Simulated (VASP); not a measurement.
GaH3NF3, 16 atoms in the cell. Symmetry: Aem2, No. 39, orthorhombic system. The conventional cell has a = 5.523 Å, b = 5.512 Å, c = 9.743 Å, α = 90.00°, β = 90.00°, γ = 90.00°. Ga (site symmetry m) is surrounded by 5 F at 1.87 to 1.96 Å and 1 N at 1.99 Å. H (site symmetry 1) is surrounded by 1 N at 1.03 Å. H (site symmetry m) has 1 N at 1.03 Å as nearest neighbours. Around N (site symmetry m) lie 3 H at 1.03 Å. Around F (site symmetry m) lie 1 Ga at 1.87 Å and 3 H at 1.88 to 2.02 Å. F (site symmetry 2) is surrounded by 2 Ga at 1.95 Å. F (site symmetry 2) has 2 Ga at 1.96 Å as nearest neighbours. 

```yaml
Program: VASP 6.6.1
Task: single point
Functional: PBE
Dispersion: D3(BJ)
Potentials_or_basis: VASP PAW PBE potentials, release 64 (Ga_d, H, N, F)
Cutoff: 520 eV
k_mesh: 4 × 4 × 4
Occupations: gaussian, width 0.02 eV
Spin: no spin polarisation
Dipole_correction: no
Further_INCAR_settings: ALGO = Fast; EDIFF = 1e-06; NBANDS = 56
```

Potentials or basis: VASP PAW PBE potentials, release 64 (Ga_d, H, N, F).

Launch:

```sh
$ cat potpaw_PBE.64/Ga_d/POTCAR potpaw_PBE.64/H/POTCAR potpaw_PBE.64/N/POTCAR potpaw_PBE.64/F/POTCAR > POTCAR
$ mpirun -np 1 vasp_std > vasp.out
```

Hardware: 1 thread of Intel(R) Xeon(R) 6975P-C (Granite Rapids), on a shared host.

Problem. Estimate the wall time of this run.

Solution. It took 2.3 min on 1 thread of Intel(R) Xeon(R) 6975P-C (Granite Rapids), with other jobs on the host, peak memory 0.36 GiB. Counts: scf iterations 16, k points 21.
